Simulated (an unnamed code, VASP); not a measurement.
# B2O3 (glassy B2O3) in two plane-wave programs

Wanted: the spread between two codes on one cell, functional and k mesh. Of the first pair: The structure shown is the start of the unnamed-code relaxation below; VASP solves that cell, so the two are compared at the walk's first step.

Program: the unnamed code. Level of theory: plane waves, with VASP 6.6.1 beside it; PBE. Results are calculated unless marked as measured.

### Step 1. The starting structure

The cell holds 220 atoms: 88 B and 132 O. Cell: a = 14.239 Å, b = 13.511 Å, c = 14.507 Å, α = 99.5°, β = 91.7°, γ = 91.8°. As first built, before any earlier steps moved the atoms or strained the cell (in the runner's words): 220 atoms (88 B, 132 O) placed at random at 1.93 g/cm^3, melted at 3000 K for 20 ps at fixed volume with the Buckingham and Coulomb pair potential of Guillot and Sator (Geochim. Cosmochim. Acta 71, 1249 (2007)) with the boron terms of Wang et al. (J. Non-Cryst. Solids 498, 294 (2018)). Quenched from 3000 K to 300 K at 100 K/ps and fixed volume, held 10 ps at zero pressure.

### Step 2. The unnamed code: relaxation, PBE

The unnamed code runs on its default PAW (the set named soft_2) files.

The two programs are compared at the cell with which this relaxation starts, whose forces are those of its first step.

The input, input.yaml:

```yaml
crystal:
  lattice:
    - [14.23579, -0.22749, -0.21802]
    - [-0.22749, 13.45911, -1.16326]
    - [-0.21802, -1.16326, 14.45891]
  atoms:
    - { symbol: B, position: [0.51113, 0.53647, 0.37422] }
    - { symbol: B, position: [0.42877, 0.68312, 0.68908] }
    - { symbol: B, position: [0.18955, 0.23378, 0.77736] }
    - { symbol: B, position: [0.07525, 0.27641, 0.55412] }
    - { symbol: B, position: [0.302, 0.90003, 0.50604] }
    - { symbol: B, position: [0.84781, 0.07796, 0.85518] }
    - { symbol: B, position: [0.72664, 0.88303, 0.94761] }
    - { symbol: B, position: [0.69842, 0.97403, 0.58577] }
    - { symbol: B, position: [0.16617, 0.79989, 0.42956] }
    - { symbol: B, position: [0.4063, 0.52497, 0.23224] }
    - { symbol: B, position: [0.69133, 0.93819, 0.22556] }
    - { symbol: B, position: [0.2218, 0.41648, 0.79172] }
    - { symbol: B, position: [0.08153, 0.46396, 0.57017] }
    - { symbol: B, position: [0.33507, 0.09666, 0.55172] }
    - { symbol: B, position: [0.44234, 0.15429, 0.7041] }
    - { symbol: B, position: [0.97162, 0.46314, 0.43064] }
    - { symbol: B, position: [0.02498, 0.76051, 0.51672] }
    - { symbol: B, position: [0.29682, 0.0576, 0.05373] }
    - { symbol: B, position: [0.40799, 0.85887, 0.13926] }
    - { symbol: B, position: [0.33552, 0.73223, 0.55026] }
    - { symbol: B, position: [0.36919, 0.34462, 0.18161] }
    - { symbol: B, position: [0.65649, 0.77722, 0.1289] }
    - { symbol: B, position: [0.52693, 0.40878, 0.86171] }
    - { symbol: B, position: [0.94383, 0.69558, 0.76699] }
    - { symbol: B, position: [0.23903, 0.70548, 0.94819] }
    - { symbol: B, position: [0.84069, 0.0141, 0.32191] }
    - { symbol: B, position: [0.61268, 0.47662, 0.0082] }
    - { symbol: B, position: [0.31002, 0.43512, 0.53275] }
    - { symbol: B, position: [0.0102, 0.34805, 0.00439] }
    - { symbol: B, position: [0.91438, 0.77423, 0.1628] }
[... 184 atom lines left out ...]
    - { symbol: O, position: [0.44983, 0.72587, 0.9043] }
    - { symbol: O, position: [0.78861, 0.14087, 0.09199] }
    - { symbol: O, position: [0.87215, 0.70186, 0.20643] }
    - { symbol: O, position: [0.20317, 0.56933, 0.3638] }
    - { symbol: O, position: [0.17261, 0.15109, 0.7131] }
    - { symbol: O, position: [0.08719, 0.51436, 0.08456] }
kpoints:
  mp_grid: { grid: [1, 1, 1] }
hamiltonian:
  xc: pbe
scf:
  occupations: { method: fixed }
output:
  forces: true
  eigenvalues: true
  stress: true
relax:
  f_tol: 0.05
  max_steps: 70
```

Started as:

```console
$ dft run input.yaml --threads 8 --pin off --max-ram 15872MiB --backend cpu --events-out ev --progress --plain --runs-dir out
```

Numbers of over 12 decimals in the logs are rounded to 6 here.

What it wrote:

```text
Warning: output.stress: scf.convergence.dr2_threshold = 1e-7 eV (the SCF's general default) is looser than the 1.08e-8 eV advised for a printed stress (1e-10 eV for each atom of the cell: 220, of which 108 are counted). What an SCF threshold leaves in a stress goes as its square root, and in the free energy as the threshold itself, and one threshold admits the most on a small cell: [figures from the program's tests c [...]
Engine: dft, aarch64-unknown-linux-gnu
Pseudopotentials: kind: paw
Pseudopotential: B, paw, valence charge 3, recommended cutoff 420 eV (normal), B.paw
Pseudopotential: O, paw, valence charge 6, recommended cutoff 420 eV (normal), O.paw
Functional definition: PBE
  parameter kappa = 0.804
  parameter beta = 0.066725
  exchange = pbe_x(kappa = kappa, mu = beta*pi^2/3)
  correlation = pbe_c(beta = beta)
Crystal: 220 atoms, lattice volume = 2749.576 Å³
Basis set: ecut = 420 eV, 53799 PW (Γ), exchange–correlation on 192×192×200 points (8 copies of the dense FFT grid, shifted against one another)
Bands: 748, of which v1, the nominal top of the filled ones, is band 528 counted from 1 (527 counted from 0)
Symmetry: 1 space group operations
Space group: P1 (ITA 1), of the structure as read, at distance tolerance 1.4e-4 Å
k-points: 1
Non-local potential: B, projectors of the file, l = 0: 2, l = 1: 2, l = 2: 1
Non-local potential: O, projectors of the file, l = 0: 2, l = 1: 2, l = 2: 1
PAW form: soft (Blöchl's): semilocal exchange-correlation on the pseudo side does not see the compensation charge
PAW one-centre angular grid: B, 110 points (default); XC on 64 Gauss nodes
PAW one-centre angular grid: O, 110 points (default); XC on 64 Gauss nodes
Initial density: superposition of atomic densities (neutral atoms: chi_scale 0, normalization atom), corrected by the library's trained network
Initial wavefunctions: pseudopotential atomic-orbital guess
Functional: x = pbe(κ = 0.804, μ = 0.219515), c = pbe(β = 0.066725)
SCF iter   1: F=—  HF=-88802.965944 eV  |F-HF|=—  |Δ(HF+E_count)|=         —  Δρ=3.64e-3  dr2=3.21e-1  ethr=1.77e-3  ⟨swp⟩=5.0  Hψ=2599  notcnv=0  defer=216
preconditioner: auto → Resta (q_TF=auto, 2.326 Å⁻¹)  ε∞=2.8  [insulator: Δε(μ)=5.720 eV  Ē_g=17.365 eV  n_scr=586 (ndim 8)  ℏωp=23.0 eV  f_vac=0.272  ε∞_Penn≈2.8]
SCF iter   2: F=—  HF=-88802.969711 eV  |F-HF|=—  |Δ(HF+E_count)|=   3.77e-3  Δρ=1.69e-3  dr2=6.18e-2  ethr=3.04e-5  ⟨swp⟩=3.0  Hψ=1271  notcnv=0  defer=216
SCF iter   3: F=—  HF=-88802.983898 eV  |F-HF|=—  |Δ(HF+E_count)|=   1.42e-2  Δρ=5.98e-4  dr2=1.23e-2  ethr=5.86e-6  ⟨swp⟩=3.0  Hψ=1148  notcnv=0  defer=218
SCF iter   4: F=—  HF=-88802.983434 eV  |F-HF|=—  |Δ(HF+E_count)|=   4.64e-4  Δρ=1.75e-4  dr2=1.09e-3  ethr=1.16e-6  ⟨swp⟩=3.0  Hψ=935  notcnv=0  defer=218
SCF iter   5: F=—  HF=-88802.983306 eV  |F-HF|=—  |Δ(HF+E_count)|=   1.28e-4  Δρ=1.01e-4  dr2=2.36e-4  ethr=1.04e-7  ⟨swp⟩=2.0  Hψ=953  notcnv=0  defer=218
SCF iter   6: F=-88802.983267 eV  HF=-88802.983271 eV  |F-HF|=4.59e-6  |Δ(HF+E_count)|=   3.52e-5  Δρ=2.60e-5  dr2=1.79e-5  ethr=5.92e-9  ⟨swp⟩=19.0  Hψ=5444  notcnv=0
SCF 1 converged in 6 iterations: F = -88802.983267 eV  dr2 = 1.79e-5
  greatest PAW one-centre occupation: 0.869 electrons in one spin orbital (limit 2), on the O atom at site 188 (counted from 0), in its partial waves of l = 0
relax step   1: F+E_penalty+E_count = -88802.98326652 eV  Δ(F+E_penalty+E_count) = +0.000e0 eV  max|allowed force component| = 1.124e0 eV/Å  Δτ_max = 0.0000 Å  (6 SCF iters, dr2 threshold 6.25e-5 eV, accepted)
Initial density: handed on by an earlier stage of this run
Initial wavefunctions: those handed on with the density
iter 1 solved again at ethr=5.85e-4 eV; its pass at ethr=3.10e-3 eV (dr2=6.18e0 eV) is discarded
SCF iter   1: F=—  HF=-88807.822473 eV  |F-HF|=—  |Δ(HF+E_count)|=         —  Δρ=1.99e-2  dr2=6.19e0  ethr=5.85e-4  ⟨swp⟩=1.0  Hψ=3131  notcnv=0  defer=210
[...]
- { symbol: O, position: [0.902914, 0.184464, 0.218331] }
    - { symbol: O, position: [0.964067, 0.929949, 0.662509] }
    - { symbol: O, position: [0.247841, 0.432795, 0.882166] }
    - { symbol: O, position: [0.157811, 0.984966, 0.733456] }
    - { symbol: O, position: [0.947526, 0.660089, 0.838142] }
    - { symbol: O, position: [0.946858, 0.602752, 0.086178] }
    - { symbol: O, position: [0.692066, 0.477396, 0.984259] }
    - { symbol: O, position: [0.901246, 0.120949, 0.919696] }
    - { symbol: O, position: [0.357037, 0.998654, 0.526920] }
    - { symbol: O, position: [0.649867, 0.133568, 0.995248] }
    - { symbol: O, position: [1.002249, 0.209466, 0.539826] }
    - { symbol: O, position: [0.309597, 0.865898, 0.169916] }
    - { symbol: O, position: [0.744971, 0.092226, 0.860697] }
    - { symbol: O, position: [0.830488, 0.657080, 0.490051] }
    - { symbol: O, position: [0.781309, 0.981968, 0.248035] }
    - { symbol: O, position: [0.947115, 0.365103, 0.383932] }
    - { symbol: O, position: [0.648349, 0.333796, 0.685115] }
    - { symbol: O, position: [0.644952, 0.213619, 0.154006] }
    - { symbol: O, position: [0.039111, 0.119151, 0.286956] }
    - { symbol: O, position: [0.377181, 0.481721, 0.595449] }
    - { symbol: O, position: [0.064277, 0.750385, 0.945889] }
    - { symbol: O, position: [0.732117, 0.462112, 0.170747] }
    - { symbol: O, position: [0.084334, 0.368615, 0.589633] }
    - { symbol: O, position: [0.539118, 0.327021, 0.232497] }
[...]
- { symbol: O, position: [0.879590, 0.652640, 0.687622] }
    - { symbol: O, position: [0.464042, 0.923958, 0.219774] }
    - { symbol: O, position: [0.456613, 0.737561, 0.915412] }
    - { symbol: O, position: [0.785548, 0.140350, 0.092877] }
    - { symbol: O, position: [0.864146, 0.693012, 0.203386] }
    - { symbol: O, position: [0.205036, 0.571772, 0.356680] }
    - { symbol: O, position: [0.173550, 0.152371, 0.699959] }
    - { symbol: O, position: [0.088488, 0.510366, 0.073022] }
```

It took 4 min on 8 threads of Arm Neoverse V2, shared host; peak memory 4.7 GiB.

### Step 3. VASP: single point, PBE, start cell, pair 1

The same cell, functional and mesh now go to VASP, with its own data sets.

Lines of VASP's logs that name or quote its potential files are left out.

The input, INCAR:

```
SYSTEM = B2O3
PREC = Accurate
ENCUT = 520
EDIFF = 1E-06
NELM = 120
ISMEAR = 0
SIGMA = 0.01
LREAL = Auto
ALGO = Normal
GGA = PE
NBANDS = 682
LORBIT = 11
LWAVE = .FALSE.
LCHARG = .FALSE.
ISIF = 2
LASPH = .TRUE.
GGA_COMPAT = .FALSE.
EFERMI = MIDGAP
```

The input, POSCAR:

```
B2O3
1.0
   14.2357900000     -0.2274900000     -0.2180200000
   -0.2274900000     13.4591100000     -1.1632600000
   -0.2180200000     -1.1632600000     14.4589100000
B O
88 132
Direct
    0.5111292256      0.5364686059      0.3742183100
    0.4287669636      0.6831222883      0.6890788176
    0.1895478177      0.2337815560      0.7773597006
    0.0752532024      0.2764077666      0.5541178970
    0.3019975868      0.9000267563      0.5060413709
    0.8478124946      0.0779592436      0.8551769774
    0.7266389119      0.8830316911      0.9476106609
    0.6984222335      0.9740308931      0.5857717623
    0.1661671032      0.7998890208      0.4295625780
    0.4062969389      0.5249667560      0.2322411362
    0.6913283404      0.9381866524      0.2255618446
    0.2217970260      0.4164788395      0.7917214619
    0.0815308272      0.4639613712      0.5701732050
    0.3350692052      0.0966572281      0.5517213452
    0.4423433365      0.1542880557      0.7040998815
    0.9716178971      0.4631420490      0.4306401211
    0.0249767223      0.7605080984      0.5167204219
    0.2968235668      0.0575988655      0.0537326763
    0.4079889732      0.8588686888      0.1392592766
    0.3355164210      0.7322266342      0.5502571940
    0.3691886063      0.3446175394      0.1816091461
    0.6564870830      0.7772198203      0.1288987927
    0.5269299747      0.4087837412      0.8617110866
    0.9438293791      0.6955823017      0.7669884348
    0.2390323475      0.7054825562      0.9481885890
    0.8406903671      0.0141031396      0.3219117438
    0.6126822255      0.4766230359      0.0082034878
    0.3100168973      0.4351216169      0.5327475900
    0.0102021092      0.3480489635      0.0043914584
    0.9143801370      0.7742331566      0.1627984142
[... 184 atom lines left out ...]
    0.4498298286      0.7258700015      0.9042968963
    0.7886111739      0.1408720003      0.0919919808
    0.8721520297      0.7018622339      0.2064329087
    0.2031733858      0.5693330432      0.3638018507
    0.1726101115      0.1510865676      0.7131025380
    0.0871920002      0.5143579530      0.0845597374
```

The input, KPOINTS:

```
Automatic mesh
0
Gamma
1 1 1
0 0 0
```

The projector-augmented-wave data sets are B and O (PBE family, release 64).

Started as:

```console
$ export OMP_NUM_THREADS=3
$ mpirun -np 1 vasp_gam
```

What it wrote:

```text
[banner, memory and clock lines left out]
running    1 mpi-ranks, on    1 nodes
[...]
Offloading initialized ...    1 GPUs detected
[...]
LDA part: xc-table for (Slater+PW92), standard interpolation
 POSCAR, INCAR and KPOINTS ok, starting setup
[...]
entering main loop
       N       E                     dE             d eps       ncg     rms          rms(c)
DAV:   1     0.101692235178E+05    0.10169E+05   -0.63748E+05  1412   0.152E+03
DAV:   2    -0.102137125883E+04   -0.11191E+05   -0.10775E+05  1686   0.395E+02
DAV:   3    -0.191933364482E+04   -0.89796E+03   -0.89008E+03  1560   0.118E+02
DAV:   4    -0.193669388884E+04   -0.17360E+02   -0.17292E+02  1576   0.177E+01
[...]
DAV:  19    -0.175353170242E+04    0.11884E-05   -0.26189E-06  1096   0.254E-03    0.352E-03
DAV:  20    -0.175353170126E+04    0.11572E-05   -0.12699E-06   944   0.262E-03    0.213E-03
DAV:  21    -0.175353170094E+04    0.32060E-06   -0.42325E-07  1000   0.183E-03
   1 F= -.17535317E+04 E0= -.17535317E+04  d E =0.000000E+00
```

Parts of OUTCAR (step 3):

```text
  FREE ENERGIE OF THE ION-ELECTRON SYSTEM (eV)
  ---------------------------------------------------
  free  energy   TOTEN  =     -1753.5317009440 eV

  energy  without entropy=    -1753.5317009440  energy(sigma->0) =    -1753.53170094
```

The run ends at a pressure of 9.99 GPa, with forces up to 1.4 eV/Å.

### Step 4. Comparison

Known differences besides the potentials themselves: fixed occupations in the unnamed code, narrow Gaussian smearing in VASP; the cutoff is 420 eV in the unnamed code and 520 eV in VASP (PREC = Accurate, projectors in real space). Total energies have different zeros and are not compared.

Forces on 10 of the 220 atoms, those with the largest forces and the largest differences (eV/Å; atoms numbered as in POSCAR):

```csv
atom,"unnamed code x, y, z","VASP x, y, z"
B5,"0.046, 0.040, 0.019","0.104, 0.131, 0.016"
B75,"0.008, -0.109, 0.214","-0.024, -0.205, 0.248"
B88,"-0.124, 0.051, 0.083","-0.043, 0.080, 0.160"
O114,"-0.781, 0.445, 0.904","-0.794, 0.453, 0.920"
O123,"-1.090, 0.391, -0.332","-1.088, 0.397, -0.325"
O129,"0.791, -0.991, -0.286","0.808, -1.010, -0.295"
O163,"0.275, 0.713, 0.935","0.282, 0.718, 0.946"
O189,"-0.429, -0.201, 1.104","-0.428, -0.209, 1.116"
O217,"-0.931, 0.306, 0.976","-0.958, 0.311, 0.995"
O219,"0.431, -0.022, -1.124","0.431, -0.021, -1.127"
```

The forces differ by 26 meV/Å r.m.s., which is 6.7 % of the r.m.s. force of 0.388 eV/Å (both taken over all components).

### Step 5. The unnamed code: relaxation, PBE

This run makes the geometry at which the two programs are then compared.

The structure compared here is the end of the unnamed-code relaxation.

This is the run of step 2 again, met here at its other cell.

### Step 6. VASP: single point, PBE, relaxed atoms in a fixed cell, pair 2

The same cell, functional and mesh now go to VASP, with its own data sets.

INCAR: that of step 3 with these lines changed.

```diff
@@ -2,3 +2,3 @@
 PREC = Accurate
-ENCUT = 520
+ENCUT = 600
 EDIFF = 1E-06
```

The input, POSCAR:

```
B2O3
1.0
   14.2357900000     -0.2274900000     -0.2180200000
   -0.2274900000     13.4591100000     -1.1632600000
   -0.2180200000     -1.1632600000     14.4589100000
B O
88 132
Direct
    0.5020300000      0.5365800000      0.3857500000
    0.4335400000      0.6832400000      0.6953900000
    0.1948600000      0.2345200000      0.7668400000
    0.0815400000      0.2711200000      0.5415600000
    0.3194200000      0.9031500000      0.5028500000
    0.8396000000      0.0833700000      0.8472900000
    0.7192900000      0.8860800000      0.9459000000
    0.7105200000      0.9649300000      0.6046800000
    0.1787600000      0.8074600000      0.4218800000
    0.3972100000      0.5296200000      0.2413000000
    0.6914900000      0.9422500000      0.2267800000
    0.2323600000      0.4184800000      0.7860000000
    0.0876500000      0.4616800000      0.5660300000
    0.3477800000      0.1007400000      0.5430700000
    0.4404800000      0.1545500000      0.7038300000
    0.9782900000      0.4601800000      0.4230200000
    0.0331900000      0.7651100000      0.5065600000
    0.2907400000      0.0598200000      0.0598300000
    0.4052600000      0.8661000000      0.1546600000
    0.3391200000      0.7324200000      0.5521700000
    0.3599800000      0.3442100000      0.1924100000
    0.6486900000      0.7787400000      0.1328000000
    0.5228000000      0.4081600000      0.8664300000
    0.9329500000      0.7044300000      0.7609500000
    0.2401800000      0.7088100000      0.9482100000
    0.8385000000      0.0136700000      0.3270500000
    0.6032000000      0.4771700000      0.0176300000
    0.3194500000      0.4336500000      0.5244600000
    0.0035700000      0.3440100000      0.9987800000
    0.9063400000      0.7699200000      0.1617100000
[... 184 atom lines left out ...]
    0.4566100000      0.7375600000      0.9154100000
    0.7855500000      0.1403500000      0.0928800000
    0.8641500000      0.6930100000      0.2033900000
    0.2050400000      0.5717700000      0.3566800000
    0.1735500000      0.1523700000      0.6999600000
    0.0884900000      0.5103700000      0.0730200000
```

KPOINTS is that of step 3.

What it wrote:

```text
[... set-up lines as in an earlier step ...]
 entering main loop
       N       E                     dE             d eps       ncg     rms          rms(c)
DAV:   1     0.108050034159E+05    0.10805E+05   -0.68161E+05  1388   0.170E+03
DAV:   2    -0.937470754423E+03   -0.11742E+05   -0.11307E+05  1686   0.411E+02
DAV:   3    -0.190698410678E+04   -0.96951E+03   -0.96005E+03  1576   0.123E+02
DAV:   4    -0.192696053114E+04   -0.19976E+02   -0.19887E+02  1592   0.190E+01
[...]
DAV:  18    -0.175906202158E+04    0.40917E-06   -0.15468E-05  1568   0.745E-03    0.607E-03
DAV:  19    -0.175906202052E+04    0.10570E-05   -0.25898E-06  1064   0.268E-03    0.317E-03
DAV:  20    -0.175906201973E+04    0.79677E-06   -0.10233E-06   968   0.219E-03
   1 F= -.17590620E+04 E0= -.17590620E+04  d E =0.000000E+00
```

Hardware: 1 × NVIDIA H100 80GB HBM3 (shared with other runs) with 1 MPI rank × 3 threads of AMD EPYC 7R13 (Zen 3), shared host.

OUTCAR, selected parts (step 6):

```text
  FREE ENERGIE OF THE ION-ELECTRON SYSTEM (eV)
  ---------------------------------------------------
  free  energy   TOTEN  =     -1759.0620197258 eV

  energy  without entropy=    -1759.0620197258  energy(sigma->0) =    -1759.06201973
```

The run ends at a pressure of 0.72 GPa, with forces up to 0.11 eV/Å.

### Step 7. Comparison

What differs besides the data sets and the points named for the pairs above, as far as they apply: the cutoff is 420 eV in the unnamed code and 600 eV in VASP (PREC = Accurate, projectors in real space). Total energies have different zeros and are not compared.

Both answers:

```
              quantity  unnamed  VASP  difference
        pressure (GPa)    0.83   0.72       +0.12
gap on the k mesh (eV)   5.656  5.621      +0.035
```

Forces on 7 of the 220 atoms, those with the largest forces and the largest differences (eV/Å; atoms numbered as in POSCAR):

```
atom        unnamed x, y, z           VASP x, y, z
 B11    0.023, 0.010, 0.008   0.067, 0.069, -0.011
 B13    0.016, 0.033, 0.012    0.026, 0.081, 0.022
 B43   0.008, -0.021, 0.026   0.009, -0.026, 0.093
 B67  0.001, -0.005, -0.012  -0.079, 0.005, -0.066
 B68  0.006, -0.013, -0.004  0.056, -0.023, -0.059
 B75  -0.009, 0.011, -0.002  -0.046, -0.074, 0.035
 B88   0.021, 0.023, -0.006    0.085, 0.042, 0.060
```

The forces differ by 22 meV/Å r.m.s., which is 88.2 % of the r.m.s. force of 0.025 eV/Å (both taken over all components). A gap on the mesh is an upper bound, since the band edges may lie between its points.

### Step 8. Outcome

| Quantity | Value |
| --- | --- |
| r.m.s. force difference (single point, PBE, start cell, pair 1) | 6.7 % of the r.m.s. force |
| r.m.s. force difference (single point, PBE, relaxed atoms in a fixed cell, pair 2) | 22 meV/Å |

In words: The r.m.s. force difference is 6.7 % of the r.m.s. force (single point, PBE, start cell, pair 1), beyond the 3 % picked in this series as the mark of a large difference. What causes the difference of the single point, PBE, start cell, pair 1 pair stays open here. What causes the difference of the single point, PBE, relaxed atoms in a fixed cell, pair 2 pair stays open here. How closely two codes agree says nothing of how well the functional describes the real material.

[Lines on the potential files, build, host, timing and source positions are cut from VASP's logs without a mark.]

[Logs are printed without paths, hosts, clocks, repeated set-up lines and the standing remarks that a program may print on its own settings, such as how far it seeks lower states.]

[Hosts, paths, dates, database ids (printed as entryN), source tags and the programs' standing remarks are cut or masked in the printed files.]

[VASP runs that did not converge can be left out without a line of their own.]
